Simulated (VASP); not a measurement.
**InNi2SbO6: structure and properties in VASP**

Wanted: the relaxed cell of InNi2SbO6 and its properties. The steps: full relaxation (PBEsol + U), second relaxation, density, ELF and potential (PBEsol + U), bands along the symmetry lines (PBEsol + U), density of states (PBEsol + U), vibrations at Γ (PBEsol + U), volume scan with PBEsol + U, fit for PBEsol + U, optical spectrum (PBEsol + U) and total energy, forces and stress (PBEsol + U), changed input. The start is a computed cell from the Materials Project.

Calculated with VASP 6.6.1; PBEsol, DFT+U (Ni d 5 eV), spin-polarised from an antiferromagnetic start; plane waves and PAW (In_d, Ni, Sb, O).

**Measured values to reproduce.**

“Spin and Dipole Ordering in Ni2InSbO6 and Ni2ScSbO6 with corundum-related structure” (2013, arxiv:1304.0474) reports for Ni2InSbO6, trigonal corundum-related Ni3TeO6 type, by neutron powder diffraction (solid state reaction powder, 1.7 K): moment of Ni (ordered Ni moment, helical model, equal on both Ni sites) 1.89 ± 0.05 μB [refined within an incommensurate spiral model; moment direction in the basal plane not …].

### 1. Starting point

Before any relaxation, the start is as follows. It takes space group R3 (No. 146, trigonal). The conventional cell has a = 5.286 Å, b = 5.286 Å, c = 14.240 Å, α = 90.00°, β = 90.00°, γ = 120.00°. Nearest to In lie 6 O at 2.13 to 2.29 Å. Ni has 6 O at 2.05 to 2.15 Å nearest. Nearest to Ni lie 6 O at 2.08 to 2.16 Å. Nearest to Sb lie 6 O at 2.00 to 2.06 Å. Nearest to O lie 1 Sb at 2.00 Å and 2 Ni at 2.08 to 2.15 Å and 1 In at 2.29 Å. Nearest to O lie 2 Ni at 2.05 to 2.16 Å and 1 Sb at 2.06 Å and 1 In at 2.13 Å. Farther neighbours and most contacts between anions are not listed.

### 2. Full relaxation (PBEsol + U)

Properties are meant for the cell that this level of theory prefers, so cell and atoms are relaxed first (ISIF = 3) until forces and stress are small; EDIFFG sets the threshold. PBEsol restores the gradient expansion of exchange and is tuned for the cells of solids. A Hubbard U penalises fractional filling of the localised shell, which semilocal functionals favour.

INCAR reads:

```
SYSTEM = InNi2SbO6
PREC = Accurate
ENCUT = 520
EDIFF = 1E-06
NELM = 100
ISMEAR = 0
SIGMA = 0.05
LREAL = .FALSE.
ALGO = Normal
GGA = PS
NBANDS = 52
ISPIN = 2
MAGMOM = 0 1 -1 0 0 0 0 0 0 0
LDAU = .TRUE.
LDAUTYPE = 2
LDAUL = -1 2 -1 -1
LDAUU = 0 5 0 0
LDAUJ = 0 0 0 0
LDAUPRINT = 1
LASPH = .TRUE.
LMAXMIX = 4
LORBIT = 11
LWAVE = .FALSE.
LCHARG = .FALSE.
KPAR = 8
IBRION = 2
NSW = 60
ISIF = 3
EDIFFG = -0.01
```

POSCAR reads:

```
InNi2SbO6
1.0
    2.6431540372      1.5260256949      4.7466677741
   -2.6431540372      1.5260256949      4.7466677741
    0.0000000000     -3.0520513898      4.7466677741
In Ni Sb O
1 2 1 6
Direct
    0.2056830000      0.2056830000      0.2056830000
    0.9983680000      0.9983680000      0.9983680000
    0.4931743300      0.4931743300      0.4931743300
    0.6959510000      0.6959510000      0.6959510000
    0.7864580000      0.0838620000      0.4128670000
    0.0838620000      0.4128670000      0.7864580000
    0.4128670000      0.7864580000      0.0838620000
    0.3021400000      0.8828500000      0.6150450000
    0.8828500000      0.6150450000      0.3021400000
    0.6150450000      0.3021400000      0.8828500000
```

KPOINTS reads:

```
Automatic mesh
0
Gamma
6 6 6
0 0 0
```

PAW data sets: In_d, Ni, Sb and O (PBE family, release 64).

Run with:

```sh
$ mpirun -np 8 vasp_std
```

What it wrote:

```text
[banner, memory and clock lines left out]
running    8 mpi-ranks, on    1 nodes
 distrk:  each k-point on    1 cores,    8 groups
 distr:  one band on    1 cores,    1 groups

 POSCAR found type information on POSCAR InNiSbO
 POSCAR found :  4 types and      10 ions
|                                                                             |
|           W    W    AA    RRRRR   N    N  II  N    N   GGGG   !!!           |
|           W    W   A  A   R    R  NN   N  II  NN   N  G    G  !!!           |
|           W    W  A    A  R    R  N N  N  II  N N  N  G       !!!           |
|           W WW W  AAAAAA  RRRRR   N  N N  II  N  N N  G  GGG   !            |
|           WW  WW  A    A  R   R   N   NN  II  N   NN  G    G                |
|           W    W  A    A  R    R  N    N  II  N    N   GGGG   !!!           |
|                                                                             |
|     For optimal performance we recommend to set                             |
|       NCORE = 2 up to number-of-cores-per-socket                            |
|     NCORE specifies how many cores store one orbital (NPAR=cpu/NCORE).      |
|     This setting can greatly improve the performance of VASP for DFT.       |
|     The default, NCORE=1 might be grossly inefficient on modern             |
|     multi-core architectures or massively parallel machines. Do your        |
|     Unfortunately you need to use the default for GW and RPA                |
|     calculations (for HF NCORE is supported but not extensively tested      |
|     yet).                                                                   |
|                                                                             |

|                                                                             |
|               ----> ADVICE to this user running VASP <----                  |
|                                                                             |
|     You enforced a specific xc type in the INCAR file but a different       |
|     [... a line on the potential file left out ...]
|     I HOPE YOU KNOW WHAT YOU ARE DOING!                                     |
|                                                                             |

 LDA part: xc-table for (Slater+PW92), standard interpolation
 POSCAR, INCAR and KPOINTS ok, starting setup
 FFT: planning ... GRIDC
 FFT: planning ... GRID_SOFT
 FFT: planning ... GRID
 WAVECAR not read
 entering main loop
       N       E                     dE             d eps       ncg     rms          rms(c)
DAV:   1     0.890241611084E+03    0.89024E+03   -0.33183E+04  8348   0.173E+03
DAV:   2     0.891788843021E+02   -0.80106E+03   -0.74260E+03  8912   0.468E+02
DAV:   3    -0.560979794328E+02   -0.14528E+03   -0.13989E+03  9332   0.201E+02
DAV:   4    -0.649770650154E+02   -0.88791E+01   -0.87284E+01 10208   0.521E+01
DAV:   5    -0.652581433042E+02   -0.28108E+00   -0.28013E+00 10744   0.998E+00    0.286E+01
DAV:   6    -0.595423139436E+02    0.57158E+01   -0.76940E+01 12948   0.916E+01    0.295E+01
DAV:   7    -0.598519696463E+02   -0.30966E+00   -0.13481E+01 10884   0.557E+01    0.126E+01
DAV:   8    -0.601704374283E+02   -0.31847E+00   -0.29853E+00 12072   0.135E+01    0.810E+00
DAV:   9    -0.602621102196E+02   -0.91673E-01   -0.37164E-01 11192   0.104E+01    0.358E+00
DAV:  10    -0.602840687251E+02   -0.21959E-01   -0.10909E-01 15248   0.488E+00    0.107E+00
DAV:  11    -0.602882869500E+02   -0.42182E-02   -0.51869E-02  9560   0.189E+00    0.578E-01
DAV:  12    -0.602894467462E+02   -0.11598E-02   -0.38202E-03 11376   0.104E+00    0.231E-01
DAV:  13    -0.602898113261E+02   -0.36458E-03   -0.12282E-03 11964   0.258E-01    0.765E-02
DAV:  14    -0.602898522784E+02   -0.40952E-04   -0.25511E-04 11560   0.140E-01    0.534E-02
DAV:  15    -0.602898628043E+02   -0.10526E-04   -0.47842E-05 10084   0.102E-01    0.295E-02
DAV:  16    -0.602898820046E+02   -0.19200E-04   -0.31033E-05 12936   0.547E-02    0.135E-02
DAV:  17    -0.602898908092E+02   -0.88046E-05   -0.88124E-06  9776   0.276E-02    0.959E-03
DAV:  18    -0.602899003942E+02   -0.95849E-05   -0.12604E-05  7256   0.358E-02    0.772E-03
DAV:  19    -0.602899084482E+02   -0.80540E-05   -0.14294E-05  8288   0.353E-02    0.529E-03
DAV:  20    -0.602899141055E+02   -0.56574E-05   -0.14976E-05  9004   0.344E-02    0.393E-03
DAV:  21    -0.602899169283E+02   -0.28227E-05   -0.84687E-06  7672   0.260E-02    0.267E-03
DAV:  22    -0.602899184645E+02   -0.15362E-05   -0.87092E-06  6948   0.280E-02    0.136E-03
DAV:  23    -0.602899188220E+02   -0.35754E-06   -0.22371E-06  7224   0.101E-02
   1 F= -.60289919E+02 E0= -.60289919E+02  d E =-.602899E+02  mag=    -0.0000
 curvature:   0.00 expect dE= 0.000E+00 dE for cont linesearch  0.000E+00
 trial: gam= 0.00000 g(F)=  0.105E-01 g(S)=  0.459E+00 ort = 0.000E+00 (trialstep = 0.100E+01)
 search vector abs. value=  0.469E+00
 bond charge predicted
       N       E                     dE             d eps       ncg     rms          rms(c)
DAV:   1    -0.640483865936E+02   -0.37585E+01   -0.81876E+01 10624   0.961E+01    0.166E+01
DAV:   2    -0.606645578435E+02    0.33838E+01   -0.12345E+01  9708   0.492E+01    0.844E+00
DAV:   3    -0.603996655393E+02    0.26489E+00   -0.13410E+00 11996   0.181E+01    0.528E+00
DAV:   4    -0.603652889659E+02    0.34377E-01   -0.21043E-01 12824   0.544E+00    0.218E+00
DAV:   5    -0.603387027613E+02    0.26586E-01   -0.50454E-02 15044   0.385E+00    0.124E+00
DAV:   6    -0.603355276222E+02    0.31751E-02   -0.28109E-02 10672   0.237E+00    0.510E-01
DAV:   7    -0.603355567414E+02   -0.29119E-04   -0.90226E-03 11748   0.660E-01    0.257E-01
DAV:   8    -0.603353627981E+02    0.19394E-03   -0.17498E-03 12884   0.610E-01    0.751E-02
DAV:   9    -0.603353779240E+02   -0.15126E-04   -0.67532E-04 11728   0.255E-01    0.523E-02
DAV:  10    -0.603353801750E+02   -0.22511E-05   -0.38858E-05 12924   0.620E-02    0.238E-02
DAV:  11    -0.603353842977E+02   -0.41227E-05   -0.21806E-05 11896   0.329E-02    0.739E-03
DAV:  12    -0.603353848143E+02   -0.51661E-06   -0.22127E-06  6372   0.143E-02
   2 F= -.60335385E+02 E0= -.60335385E+02  d E =-.454660E-01  mag=     0.0000
[... from here on, the cycles between the ionic steps are left out ...]
   3 F= -.60425564E+02 E0= -.60425564E+02  d E =-.135645E+00  mag=     0.0000
   4 F= -.60445567E+02 E0= -.60445567E+02  d E =-.200031E-01  mag=     0.0000
   5 F= -.60446990E+02 E0= -.60446990E+02  d E =-.214265E-01  mag=     0.0000
   6 F= -.60453700E+02 E0= -.60453700E+02  d E =-.671000E-02  mag=     0.0000
   7 F= -.60454350E+02 E0= -.60454350E+02  d E =-.735941E-02  mag=     0.0000
   8 F= -.60455704E+02 E0= -.60455704E+02  d E =-.135402E-02  mag=     0.0000
   9 F= -.60455858E+02 E0= -.60455858E+02  d E =-.150796E-02  mag=     0.0000
  10 F= -.60456088E+02 E0= -.60456088E+02  d E =-.230675E-03  mag=     0.0000
  11 F= -.60456093E+02 E0= -.60456093E+02  d E =-.234968E-03  mag=     0.0000
 curvature:  -0.70 expect dE=-0.256E-04 dE for cont linesearch -0.138E-10
 trial: gam= 0.08213 g(F)=  0.359E-04 g(S)=  0.846E-06 ort = 0.987E-07 (trialstep = 0.103E+01)
 search vector abs. value=  0.400E-04
 bond charge predicted
       N       E                     dE             d eps       ncg     rms          rms(c)
DAV:   1    -0.604560836743E+02    0.86896E-05   -0.10379E-02  8336   0.480E-01    0.436E-02
DAV:   2    -0.604561173240E+02   -0.33650E-04   -0.24901E-04 10808   0.120E-01    0.271E-02
DAV:   3    -0.604561208833E+02   -0.35594E-05   -0.15649E-05  9700   0.441E-02    0.162E-02
DAV:   4    -0.604561207176E+02    0.16568E-06   -0.13807E-06  5696   0.160E-02
  12 F= -.60456121E+02 E0= -.60456121E+02  d E =-.281525E-04  mag=     0.0000
 trial-energy change:   -0.000028  1 .order   -0.000028   -0.000038   -0.000018
 step:   2.0164(harm=  2.0164)  dis= 0.00141  next Energy=   -60.456130 (dE=-0.370E-04)
 reached required accuracy - stopping structural energy minimisation
```

Elapsed: 5.8 min, on 8 MPI ranks of Intel Xeon 6975P-C (Granite Rapids), shared host; peak memory 4.8 GiB; 47 min of CPU time.

The logs omit lines about the potential files and the build; timing stands in the text.

(Continued in part 2 of 12.)

[Lines on the potential files, build, host, timing and source positions are cut from VASP's logs without a mark.]

[Logs are printed without paths, hosts, clocks, repeated set-up lines and the standing remarks that a program may print on its own settings, such as how far it seeks lower states.]

[Hosts, paths, dates, database ids (printed as entryN), source tags and the programs' standing remarks are cut or masked in the printed files.]

[A measured line is paired with the nearest computed mode of its activity, which favours agreement.]

[In band tables of VASP the shares of atoms and orbitals are scaled to a sum of 1 inside the atoms' spheres.]
